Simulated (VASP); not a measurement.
# Tl4CO in VASP: single point with PBEsol

Aim: the single point of Tl4CO with PBEsol.

Program: VASP 6.6.1. These are calculated values, not measurements. Logs are shortened: lines on timing, memory, paths and dates and some standing lists are left out, and cuts for length are marked.

## Step 1: The cell of the first run

The cell holds a slab with vacuum, 6 atoms: a = 3.526 Å, b = 3.526 Å, c = 28.149 Å, α = 90.00°, β = 90.00°, γ = 120.00°.

## Step 2: Single point, PBEsol

INCAR

```
SYSTEM = Tl4CO
PREC = Accurate
ENCUT = 520
EDIFF = 1E-6
ISMEAR = 0
SIGMA = 0.1
LREAL = .False.
LASPH = .True.
NELM = 100
ALGO = Normal
ISIF = 2
LWAVE = .False.
LCHARG = .False.
LDIPOL = .True.
IDIPOL = 3
DIPOL = 0.5 0.5 0.528
GGA = PS
NBANDS = 40
```

KPOINTS

```
regular mesh
0
Gamma
  9 9 1
  0 0 0
```

POSCAR

```
Tl4CO
1.0
    3.5261229966      0.0000000000      0.0000000000
   -1.7630614983      3.0537120919      0.0000000000
    0.0000000000      0.0000000000     28.1494183693
Tl C O
4 1 1
Direct
    0.6666666667      0.3333333333      0.3019600579
    0.3333333333      0.6666666667      0.3966857377
    0.6717725065      0.3435450130      0.4889530118
    0.3396363408      0.6792726817      0.5837435644
   -0.0684677592     -0.1369355184      0.6804042255
   -0.1645956628     -0.3291913257      0.7150516932
```

Potentials or basis: VASP PAW PBE potentials, release 64 (Tl_d, C, O).

Run with:

```
> cat potpaw_PBE.64/Tl_d/POTCAR potpaw_PBE.64/C/POTCAR potpaw_PBE.64/O/POTCAR > POTCAR
> mpirun -np 1 vasp_std > vasp.out
```

OUTCAR:

```text
SYSTEM = Tl4CO
   PREC = Accurate
   ENCUT = 520
   EDIFF = 1E-6
   ISMEAR = 0
   LREAL = .False.
   LASPH = .True.
   NELM = 100
   ISIF = 2
   GGA = PS

 ion  position               nearest neighbor table
   1  0.667  0.333  0.302-   2 3.35   2 3.35   2 3.35
   2  0.333  0.667  0.397-   3 3.29   3 3.29   3 3.32   1 3.35   1 3.35   1 3.35
   3  0.672  0.344  0.489-   2 3.29   2 3.29   2 3.32   4 3.35   4 3.36   4 3.36
   4  0.340  0.679  0.584-   3 3.35   3 3.36   3 3.36
   5  0.932  0.863  0.680-   6 1.14
   6  0.835  0.671  0.715-   5 1.14

  LATTYP: Found a hexagonal cell.
 ALAT       =     3.5261229966
 C/A-ratio  =     7.9831073381

  Lattice vectors:

 A1 = (   3.5261229966,   0.0000000000,   0.0000000000)
 A2 = (  -1.7630614983,   3.0537120919,   0.0000000000)
 A3 = (   0.0000000000,   0.0000000000,  28.1494183693)

Analysis of symmetry for initial positions (statically):
=====================================================================
 Subroutine PRICEL returns:
 Original cell was already a primitive cell.

 Routine SETGRP: Setting up the symmetry group for a
 hexagonal supercell.

 Subroutine GETGRP returns: Found  2 space group operations
 (whereof  2 operations were pure point group operations)
 out of a pool of 24 trial point group operations.

The static configuration has the point symmetry C_1h.

Analysis of symmetry for dynamics (positions and initial velocities):
=====================================================================
 Subroutine PRICEL returns:
 Original cell was already a primitive cell.

 Routine SETGRP: Setting up the symmetry group for a
 hexagonal supercell.

 Subroutine GETGRP returns: Found  2 space group operations
 (whereof  2 operations were pure point group operations)
 out of a pool of 24 trial point group operations.

The dynamic configuration has the point symmetry C_1h.

 Subroutine INISYM returns: Found  2 space group operations
 (whereof  2 operations are pure point group operations),
 and found     1 'primitive' translations

----------------------------------------------------------------------------------------

                                     Primitive cell

  volume of cell :     303.1063

  direct lattice vectors                    reciprocal lattice vectors
     3.526122997  0.000000000  0.000000000     0.283597595  0.163735148  0.000000000
    -1.763061498  3.053712092  0.000000000     0.000000000  0.327470295  0.000000000
     0.000000000  0.000000000 28.149418369     0.000000000  0.000000000  0.035524713

  length of vectors
     3.526122997  3.526122997 28.149418369     0.327470295  0.327470295  0.035524713

  position of ions in fractional coordinates (direct lattice)
     0.666666667  0.333333333  0.301960058
     0.333333333  0.666666667  0.396685738
     0.671772506  0.343545013  0.488953012
     0.339636341  0.679272682  0.583743564
     0.931532241  0.863064482  0.680404225
     0.835404337  0.670808674  0.715051693

  ion indices of the primitive-cell ions
   primitive index   ion index
                 1           1
                 2           2
                 3           3
                 4           4
                 5           5
                 6           6

----------------------------------------------------------------------------------------

 KPOINTS: regular mesh

Automatic generation of k-mesh.
 Grid dimensions read from file:
 generate k-points for:    9    9    1

 Generating k-lattice:

  Cartesian coordinates                     Fractional coordinates (reciprocal lattice)
     0.031510844  0.018192794  0.000000000     0.111111111  0.000000000  0.000000000
     0.000000000  0.036385588  0.000000000     0.000000000  0.111111111  0.000000000
     0.000000000  0.000000000  0.035524713     0.000000000  0.000000000  1.000000000

  Length of vectors
     0.036385588  0.036385588  0.035524713

  Shift w.r.t. Gamma in fractional coordinates (k-lattice)
     0.000000000  0.000000000  0.000000000

 Subroutine IBZKPT returns following result:
 ===========================================

 Found     25 irreducible k-points:

 Following reciprocal coordinates:
            Coordinates               Weight
  0.000000  0.000000  0.000000      1.000000
  0.111111 -0.000000  0.000000      4.000000
  0.000000  0.111111  0.000000      2.000000
  0.222222 -0.000000  0.000000      4.000000
  0.000000  0.222222  0.000000      2.000000
  0.333333  0.000000  0.000000      4.000000
[... 16 lines left out ...]
 -0.222222 -0.444444  0.000000      4.000000
  0.444444  0.333333  0.000000      4.000000
   k-points           NKPTS =     25   k-points in BZ     NKDIM =     25   number of bands    NBANDS=     40
   number of dos      NEDOS =    301   number of ions     NIONS =      6
   total plane-waves  NPLWV = 164640
   dimension x,y,z NGX =    28 NGY =   28 NGZ =  210
   dimension x,y,z NGXF=    56 NGYF=   56 NGZF=  420
   ions per type =               4   1   1
   NGX,Y,Z   is equivalent  to a cutoff of  13.20, 13.20, 12.40 a.u.
   NGXF,Y,Z  is equivalent  to a cutoff of  26.40, 26.40, 24.80 a.u.
 SYSTEM =  Tl4CO
   PREC   = accura    normal or accurate (medium, high low for compatibility)
   ISTART =      0    job   : 0-new  1-cont  2-samecut
   ICHARG =      2    charge: 1-file 2-atom 10-const
   ISPIN  =      1    spin polarized calculation?
   LNONCOLLINEAR =      F non collinear calculations
   LSORBIT =      F    spin-orbit coupling
   LASPH  =      T    aspherical Exc in radial PAW
   ENCUT  =  520.0 eV  38.22 Ry    6.18 a.u.   6.56  6.56 52.34*2*pi/ulx,y,z
   NELM   =    100;   NELMIN=  2; NELMDL= -5     # of ELM steps
   EDIFF  = 0.1E-05   stopping-criterion for ELM
   LREAL  =      F    real-space projection
[... 7 lines left out ...]
   TEBEG  =    0.0;   TEEND  =   0.0 temperature during run
   PSTRESS=    0.0 pullay stress
   NELECT =      62.0000    total number of electrons
   NUPDOWN=      -1.0000    fix difference up-down
   EMIN   =  10.00;   EMAX   =-10.00  energy-range for DOS
   EFERMI =   0.00;   METHOD = LEGACY
   ISMEAR =     0;   SIGMA  =   0.10  broadening in eV -4-tet -1-fermi 0-gaus
   EFERMI_NEDOS =   21; number of points for ismear=-14 and -15
   IALGO  =     38    algorithm
   IMIX   =      4    mixing-type and parameters
     AMIX     =   0.40;   BMIX     =  1.00
     AMIX_MAG =   1.60;   BMIX_MAG =  1.00
  volume/ion in A,a.u.               =      50.52       340.91
  Fermi-wavevector in a.u.,A,eV,Ry     =   0.964585  1.822801 12.659184  0.930424
  Thomas-Fermi vector in A             =   2.094229
   LORBIT       =      0    0 simple, 1 ext, 2 COOP (PROOUT), +10 PAW based schemes
   GGA     = PS    functional components
   LHFCALC =     F    Hartree Fock is set to
   AEXX    =    0.0000 exact exchange contribution
   IVDW    =     0    specifies the selected vdW correction
   LEPSILON=     F    determine dielectric tensor
   LRPA    =     F    only Hartree local field effects (RPA)
 non-spin polarized calculation
 Gauss-broadening in eV      SIGMA  =   0.10
  energy-cutoff  :      520.00
  volume of cell :      303.11
 maximum number of plane-waves:      8253
 NGX is ok and might be reduce to    28
   NGX = 13   NGY = 13   NGZ =105

 dipolmoment           0.000000      0.000000     -0.169188 electrons x Angstroem

 number of electron      62.0000002 magnetization

 dipolmoment           0.000000      0.000000      0.025134 electrons x Angstroem

 Free energy of the ion-electron system (eV)
  ---------------------------------------------------
  ext. energy  EPLUGINS =         0.00000000
  ---------------------------------------------------
  free energy    TOTEN  =       -25.25062224 eV

  energy without entropy =      -25.24328673  energy(sigma->0) =      -25.24695449

 E-fermi :   0.5516     XC(G=0):  -5.2334

 val. band max:        0.3956702388   @ k =  -0.1111   0.3333   0.0000
 cond. band min:       0.5760550511   @ k =  -0.4444   0.3333   0.0000
 fundamental gap:      0.1803848123
 Fermi energy:         0.5515639407

 k-point     1 :       0.0000    0.0000    0.0000
  band No.  band energies     occupation
      1     -24.8952      2.00000
      2     -11.2252      2.00000
      3     -11.1497      2.00000
      4     -11.0598      2.00000
      5     -11.0582      2.00000
      6     -11.0525      2.00000
[... 32 lines left out ...]
     39       7.2895      0.00000
     40       7.8298      0.00000

 k-point     2 :       0.1111   -0.0000    0.0000
  band No.  band energies     occupation
      1     -24.8862      2.00000
      2     -11.2001      2.00000
      3     -11.1385      2.00000
      4     -11.0775      2.00000
      5     -11.0443      2.00000
      6     -11.0374      2.00000
[... 32 lines left out ...]
     39       6.3031      0.00000
     40       6.7491      0.00000

 k-point     3 :       0.0000    0.1111    0.0000
  band No.  band energies     occupation
      1     -24.8857      2.00000
      2     -11.2009      2.00000
      3     -11.1369      2.00000
      4     -11.0762      2.00000
      5     -11.0463      2.00000
      6     -11.0343      2.00000
[... 32 lines left out ...]
     39       6.2736      0.00000
     40       6.7403      0.00000

 k-point     4 :       0.2222   -0.0000    0.0000
  band No.  band energies     occupation
      1     -24.8634      2.00000
      2     -11.2190      2.00000
      3     -11.1736      2.00000
      4     -11.1187      2.00000
      5     -11.0640      2.00000
      6     -11.0504      2.00000
[... 32 lines left out ...]
     39       5.5057      0.00000
     40       5.8277      0.00000
[... 772 lines left out ...]
     39       3.5881      0.00000
     40       4.4085      0.00000

 k-point    23 :      -0.2222   -0.4444    0.0000
  band No.  band energies     occupation
      1     -24.8096      2.00000
      2     -11.2547      2.00000
      3     -11.1947      2.00000
      4     -11.1765      2.00000
      5     -11.1243      2.00000
      6     -11.0731      2.00000
[... 32 lines left out ...]
     39       3.5547      0.00000
     40       4.4608      0.00000

 k-point    24 :       0.4444    0.3333    0.0000
  band No.  band energies     occupation
      1     -24.8122      2.00000
      2     -11.2572      2.00000
      3     -11.1988      2.00000
      4     -11.1762      2.00000
      5     -11.1232      2.00000
      6     -11.0746      2.00000
[... 32 lines left out ...]
     39       3.5159      0.00000
     40       4.4239      0.00000

 [... further k-points ...]

------------------------ aborting loop because EDIFF is reached ----------------------------------------

 vacuum level on the upper side and lower side of the slab       (xc-potential included)        -0.000        -0.392

  FORCE on cell =-STRESS in cart. coord.  units (eV):
  Direction    XX          YY          ZZ          XY          YZ          ZX
  --------------------------------------------------------------------------------------
  -------------------------------------------------------------------------------------
  Total       -0.8610795     -0.5859888      0.7523811      0.0000000     -0.4887238      0.0000000
  in kB       -4.5515452     -3.0974542      3.9769808      0.0000000     -2.5833254      0.0000000
  external PRESSURE =      -1.2240062 kB  Pullay stress =       0.0000000 kB

 VOLUME and BASIS-vectors are now :
 -----------------------------------------------------------------------------
  energy-cutoff  :      520.00
  volume of cell :      303.11
      direct lattice vectors                 reciprocal lattice vectors
     3.526122997  0.000000000  0.000000000     0.283597595  0.163735148  0.000000000
    -1.763061498  3.053712092  0.000000000     0.000000000  0.327470295  0.000000000
     0.000000000  0.000000000 28.149418369     0.000000000  0.000000000  0.035524713

 POSITION                                       TOTAL-FORCE (eV/Angst)
 -----------------------------------------------------------------------------------
      1.76306      1.01790      8.50000         0.000000     -0.004638     -0.017019
     -0.00000      2.03581     11.16647         0.000000      0.007282      0.014560
      1.76306      1.04909     13.76374         0.000000     -0.000574      0.001218
     -0.00000      2.07430     16.43204         0.000000     -0.000846      0.000108
      1.76306      2.63555     19.15298         0.000000      0.502465     -0.830925
      1.76306      2.04846     20.12829        -0.000000     -0.503690      0.832057
 -----------------------------------------------------------------------------------
    total drift:                               -0.000001      0.000226      0.000852

  FREE ENERGIE OF THE ION-ELECTRON SYSTEM (eV)
  ---------------------------------------------------
  free  energy   TOTEN  =       -25.2506222435 eV

  energy  without entropy=      -25.2432867323  energy(sigma->0) =      -25.24695449

 vacuum level on the upper side and lower side of the slab         4.552         4.158
```

Run time: 11 min. Hardware: 1 thread of Intel Xeon Platinum 8259CL at 2.50GHz (Skylake/Cascade Lake), shared host; peak memory 0.58 GiB.

What came out:

```
Free energy            : -25.2506 eV
Largest force          : 0.973 eV/Å
Band gap on the k mesh : zero (bands 31 and 32 overlap by 1.98 eV)
```

Forces on the atoms (eV/Å):
```
Tl   0.000 -0.005 -0.017
Tl   0.000  0.007  0.015
Tl   0.000 -0.001  0.001
Tl   0.000 -0.001  0.000
C    0.000  0.502 -0.831
O    0.000 -0.504  0.832
```

Levels at points of the mesh, in eV from the Fermi level:
```tsv
k point	band 28	band 29	band 30	band 31	band 32	band 33	band 34	band 35
(0.00, 0.00, 0.00)	-6.29	-5.14	-1.63	0.71	1.88	2.35	3.34	3.78
```

Caveat: the PAW data sets were made with another functional, which shifts forces and pressure a little; spin-orbit coupling is left out, which moves the levels of the heavy elements.

The gap in the log of VASP goes by the Fermi energy; the results here count the filled bands.